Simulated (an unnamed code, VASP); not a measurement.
# Cross-check of EuS between VASP and the unnamed code, part 2 of 2

Aim: how closely do two programs agree when they are given the same cell, functional and k mesh? The cell is taken from a series of VASP runs on this material, whose earlier steps may have relaxed, scaled or displaced it; both programs get it as it stands.

VASP 6.6.1 and the unnamed code.

So far: The structure; the unnamed code: band structure, PBE0.

### Step 3. VASP: band structure, PBE0

Level of this step: PBE0, spin-polarised from a ferromagnetic start (one magnetic atom a cell); plane waves and PAW (Eu, S) (VASP).

The same cell, functional, mesh and smearing now go to VASP, with its own data sets and cutoff.

Lines of VASP's logs that name or quote its potential files are left out.

The run reads the wave functions of an earlier VASP run, which isn't shown here.

Input file INCAR:

```
SYSTEM = EuS
PREC = Accurate
ENCUT = 400
EDIFF = 1E-06
NELM = 100
ISMEAR = 0
SIGMA = 0.03
LREAL = .FALSE.
ALGO = Normal
LHFCALC = .TRUE.
AEXX = 0.25
GGA = PE
LASPH = .TRUE.
NBANDS = 23
ISPIN = 2
MAGMOM = 7 0
LMAXMIX = 6
PRECFOCK = Fast
HFRCUT = -1
LORBIT = 11
LWAVE = .FALSE.
LCHARG = .FALSE.
KPAR = 4
```

Input file POSCAR:

```
EuS
1.0
    0.0000000000      2.9845000000      2.9845000000
    2.9845000000      0.0000000000      2.9845000000
    2.9845000000      2.9845000000      0.0000000000
Eu S
1 1
Direct
    0.0000000000      0.0000000000      0.0000000000
    0.5000000000      0.5000000000      0.5000000000
```

Input file KPOINTS:

```
Automatic mesh
0
Gamma
4 4 4
0 0 0
```

Input file KPOINTS_OPT:

```
Line mode
10
Line-mode
Reciprocal
  0.00000000   0.00000000   0.00000000 GAMMA
  0.50000000   0.00000000   0.50000000 X

  0.50000000   0.00000000   0.50000000 X
  0.50000000   0.25000000   0.75000000 W

  0.50000000   0.25000000   0.75000000 W
  0.37500000   0.37500000   0.75000000 K

  0.37500000   0.37500000   0.75000000 K
  0.00000000   0.00000000   0.00000000 GAMMA

  0.00000000   0.00000000   0.00000000 GAMMA
  0.50000000   0.50000000   0.50000000 L

  0.50000000   0.50000000   0.50000000 L
  0.62500000   0.25000000   0.62500000 U

  0.62500000   0.25000000   0.62500000 U
  0.50000000   0.25000000   0.75000000 W

  0.50000000   0.25000000   0.75000000 W
  0.50000000   0.50000000   0.50000000 L

  0.50000000   0.50000000   0.50000000 L
  0.37500000   0.37500000   0.75000000 K

  0.62500000   0.25000000   0.62500000 U
  0.50000000   0.00000000   0.50000000 X
```

PAW data sets: Eu and S (PBE family, release 64).

Launch:

```console
$ mpirun -np 4 vasp_std
```

Numbers of over 12 decimals in the logs are rounded to 6 here.

The program printed:

```text
[banner, memory and clock lines left out]
running    4 mpi-ranks, on    1 nodes
 distrk:  each k-point on    1 cores,    4 groups
 distr:  one band on    1 cores,    1 groups

 POSCAR found type information on POSCAR EuS
 POSCAR found :  2 types and       2 ions
 LDA part: xc-table for (Slater+PW92), standard interpolation
 found WAVECAR, reading the header
 POSCAR, INCAR and KPOINTS ok, starting setup
 FFT: planning ... GRIDC
 FFT: planning ... GRID_SOFT
 FFT: planning ... GRID
 HFRCUT set to (new)   9.330653
 reading WAVECAR
 the WAVECAR file was read successfully
 initial charge from wavefunction
 entering main loop
       N       E                     dE             d eps       ncg     rms          rms(c)
DAV:   1    -0.342616386399E+02   -0.34262E+02   -0.30800E+00   995   0.321E+01    0.480E+00
DAV:   2    -0.341188057851E+02    0.14283E+00   -0.65277E-01  1125   0.223E+01    0.471E+00
DAV:   3    -0.341362386701E+02   -0.17433E-01   -0.36914E-01  1251   0.108E+01    0.436E+00
DAV:   4    -0.341369342537E+02   -0.69558E-03   -0.30902E-02  1211   0.271E+00    0.280E+00
DAV:   5    -0.341376841504E+02   -0.74990E-03   -0.65877E-03  1240   0.136E+00    0.135E+00
DAV:   6    -0.341376976240E+02   -0.13474E-04   -0.81128E-04  1258   0.295E-01    0.795E-01
DAV:   7    -0.341376404139E+02    0.57210E-04   -0.32015E-04  1165   0.380E-01    0.623E-01
DAV:   8    -0.341376242327E+02    0.16181E-04   -0.64333E-05  1220   0.633E-02    0.385E-01
DAV:   9    -0.341376301326E+02   -0.58999E-05   -0.11511E-05  1212   0.462E-02    0.231E-01
DAV:  10    -0.341376275681E+02    0.25644E-05   -0.40611E-06  1119   0.332E-02    0.138E-01
DAV:  11    -0.341376278749E+02   -0.30675E-06   -0.21725E-06   981   0.186E-02
   1 F= -.34137628E+02 E0= -.34137628E+02  d E =-.490611E-42  mag=     7.0003
 Start KPOINTS_OPT (optional k-point list driver)
k-point batch [1-8\100]
       N       E                     dE             ncg
DAV:   1    -0.708283283628E+02   -0.20979E+04     1014
DAV:   2    -0.117225723577E+04   -0.11014E+04     1046
DAV:   3    -0.130824448001E+04   -0.13599E+03     1112
DAV:   4    -0.132122841295E+04   -0.12984E+02     1430
DAV:   5    -0.132192323632E+04   -0.69482E+00     1392
DAV:   6    -0.132194811802E+04   -0.24882E-01     1200
DAV:   7    -0.132195082429E+04   -0.27063E-02     1347
DAV:   8    -0.132195100038E+04   -0.17609E-03     1216
DAV:   9    -0.132195101766E+04   -0.17284E-04     1002
DAV:  10    -0.132195101920E+04   -0.15326E-05      872
DAV:  11    -0.132195101934E+04   -0.13990E-06      728
[...]
k-point batch [97-100\100]
       N       E                     dE             ncg
DAV:   1     0.277774376948E+04   -0.27852E+04      501
DAV:   2     0.223750379241E+04   -0.54024E+03      499
DAV:   3     0.216601020031E+04   -0.71494E+02      570
DAV:   4     0.215803324563E+04   -0.79770E+01      699
DAV:   5     0.215752936868E+04   -0.50388E+00      712
DAV:   6     0.215751067713E+04   -0.18692E-01      592
DAV:   7     0.215750852709E+04   -0.21500E-02      672
DAV:   8     0.215750833435E+04   -0.19274E-03      600
DAV:   9     0.215750832485E+04   -0.95007E-05      552
DAV:  10     0.215750832383E+04   -0.10197E-05      472
DAV:  11     0.215750832376E+04   -0.74648E-07      352
```

OUTCAR, selected parts (step 3):

```text
ion  position               nearest neighbor table
   1  0.000  0.000  0.000-   2 2.98   2 2.98   2 2.98   2 2.98   2 2.98   2 2.98
   2  0.500  0.500  0.500-   1 2.98   1 2.98   1 2.98   1 2.98   1 2.98   1 2.98

  LATTYP: Found a face centered cubic cell.
 ALAT       =     5.9690000000

 Subroutine GETGRP returns: Found 48 space group operations
 (whereof 48 operations were pure point group operations)

The static configuration has the point symmetry O_h .

 Found      8 irreducible k-points:

   k-points           NKPTS =      8   k-points in BZ     NKDIM =     64   number of bands    NBANDS=     23

   dimension x,y,z NGX =    28 NGY =   28 NGZ =   28
   dimension x,y,z NGXF=    56 NGYF=   56 NGZF=   56

   ENCUT  =  400.0 eV  29.40 Ry    5.42 a.u.   6.88  6.88  6.88*2*pi/ulx,y,z

   NELECT =      23.0000    total number of electrons

 k-points in reciprocal lattice and weights: Automatic mesh
   0.00000000  0.00000000  0.00000000       0.016
   0.25000000  0.00000000  0.00000000       0.125
   0.50000000  0.00000000  0.00000000       0.062
   0.25000000  0.25000000  0.00000000       0.094
   0.50000000  0.25000000  0.00000000       0.375
  -0.25000000  0.25000000  0.00000000       0.188
   0.50000000  0.50000000  0.00000000       0.047
  -0.25000000  0.50000000  0.25000000       0.094

  exchange ACFDT corr.  =         0.00000000  see jH, gK, PRB 81, 115126

 average (electrostatic) potential at core
       1 -30.3852       2 -83.5516

 E-fermi :   3.1872

 spin component 1
 k-point     1 :       0.0000    0.0000    0.0000
  band No.  band energies     occupation
    ...
     11       2.3915      1.00000
     12       2.3915      1.00000
     13       2.9033      1.00000
     14       2.9033      1.00000
     15       2.9033      1.00000
     16       5.9238      0.00000
     17       6.2817      0.00000
     18       6.2817      0.00000
     19       6.2817      0.00000
     20       7.1639      0.00000
    ...

 k-point     2 :       0.2500    0.0000    0.0000
  band No.  band energies     occupation
    ...
     11       2.3155      1.00000
     12       2.3896      1.00000
     13       2.4811      1.00000
     14       2.5069      1.00000
     15       2.5069      1.00000
     16       6.5786      0.00000
     17       7.3867      0.00000
     18       7.3867      0.00000
     19       8.2883      0.00000
     20       9.1555      0.00000
    ...

 k-point     3 :       0.5000    0.0000    0.0000
  band No.  band energies     occupation
    ...
     11       2.2520      1.00000
     12       2.3561      1.00000
     13       2.3561      1.00000
     14       2.3853      1.00000
     15       2.3912      1.00000
     16       7.9891      0.00000
     17       8.6432      0.00000
     18       9.1957      0.00000
     19       9.1957      0.00000
     20      11.9798      0.00000
    ...

 k-point     4 :       0.2500    0.2500    0.0000
  band No.  band energies     occupation
    ...
     11       2.3277      1.00000
     12       2.3302      1.00000
     13       2.3978      1.00000
     14       2.6841      1.00000
     15       2.6841      1.00000
     16       5.0492      0.00000
     17       7.2729      0.00000
     18       7.7502      0.00000
     19       8.6238      0.00000
     20       8.6238      0.00000
    ...

 k-point     5 :       0.5000    0.2500    0.0000
  band No.  band energies     occupation
    ...
     11       2.2984      1.00000
     12       2.3368      1.00000
     13       2.3457      1.00000
     14       2.4017      1.00000
     15       2.4781      1.00000
     16       5.9428      0.00000
     17       8.9989      0.00000
     18       9.6854      0.00000
     19       9.7915      0.00000
     20       9.7958      0.00000
    ...

 k-point     6 :      -0.2500    0.2500    0.0000
  band No.  band energies     occupation
    ...
     11       2.2938      1.00000
     12       2.3612      1.00000
     13       2.3861      1.00000
     14       2.3955      1.00000
     15       2.4229      1.00000
     16       7.4099      0.00000
     17       8.0756      0.00000
     18       8.0879      0.00000
     19       8.8453      0.00000
     20      10.2962      0.00000
    ...

  energy-cutoff  :      400.00
  volume of cell :       53.17
      direct lattice vectors                 reciprocal lattice vectors
     0.000000000  2.984500000  2.984500000    -0.167532250  0.167532250  0.167532250
     2.984500000  0.000000000  2.984500000     0.167532250 -0.167532250  0.167532250
     2.984500000  2.984500000  0.000000000     0.167532250  0.167532250 -0.167532250

 POSITION                                       TOTAL-FORCE (eV/Angst)
 -----------------------------------------------------------------------------------
      0.00000      0.00000      0.00000         0.000000      0.000000     -0.000000
      2.98450      2.98450      2.98450        -0.000000      0.000000      0.000000
 -----------------------------------------------------------------------------------
    total drift:                               -0.000002     -0.000006     -0.000007

  FREE ENERGIE OF THE ION-ELECTRON SYSTEM (eV)
  ---------------------------------------------------
  free  energy   TOTEN  =       -34.1376278749 eV

  energy  without entropy=      -34.1376278749  energy(sigma->0) =      -34.13762787

 total charge
# of ion       s       p       d       f       tot
--------------------------------------------------
    1        2.032   5.812   0.217   6.824  14.884
    2        1.308   2.472   0.000   0.000   3.780
--------------------------------------------------
tot          3.339   8.284   0.217   6.824  18.664

 magnetization (x)
# of ion       s       p       d       f       tot
--------------------------------------------------
    1       -0.014  -0.107   0.038   6.802   6.719
    2       -0.006  -0.050   0.000   0.000  -0.056
--------------------------------------------------
tot         -0.020  -0.157   0.038   6.802   6.663

[... 6 further parts left out ...]
```

The k-mesh is coarse for unscreened exact exchange, which converges slowly with it.

### Step 4. Differences

Known differences besides the potentials themselves: exact exchange at q = 0 is treated differently, which shows on coarse meshes; VASP keeps PBE cores, the unnamed code makes them for the functional; the cutoff is 420 eV in the unnamed code and 400 eV in VASP; VASP takes a coarser grid for exact exchange (PRECFOCK = Fast); site moments are counted in spheres of each program's own size. Total energies have different zeros and are not compared.

Compared:

```
          quantity  unnamed  VASP  difference
 total moment (μB)    7.00   7.00        0.00
moment on Eu1 (μB)    6.89   6.72       +0.17
 moment on S2 (μB)   -0.05  -0.06        0.00
```

### Step 5. What came out

```
difference in total moment (band structure, PBE0) : -3.0e-4 μB
```

In words: The difference in total moment is -3.0e-4 μB (band structure, PBE0). How closely two codes agree says nothing of how well the functional describes the real material.

[Lines on the potential files, build, host, timing and source positions are cut from VASP's logs without a mark.]

[Logs are printed without paths, hosts, clocks, repeated set-up lines and the standing remarks that a program may print on its own settings, such as how far it seeks lower states.]

[Hosts, paths, dates, database ids (printed as entryN), source tags and the programs' standing remarks are cut or masked in the printed files.]
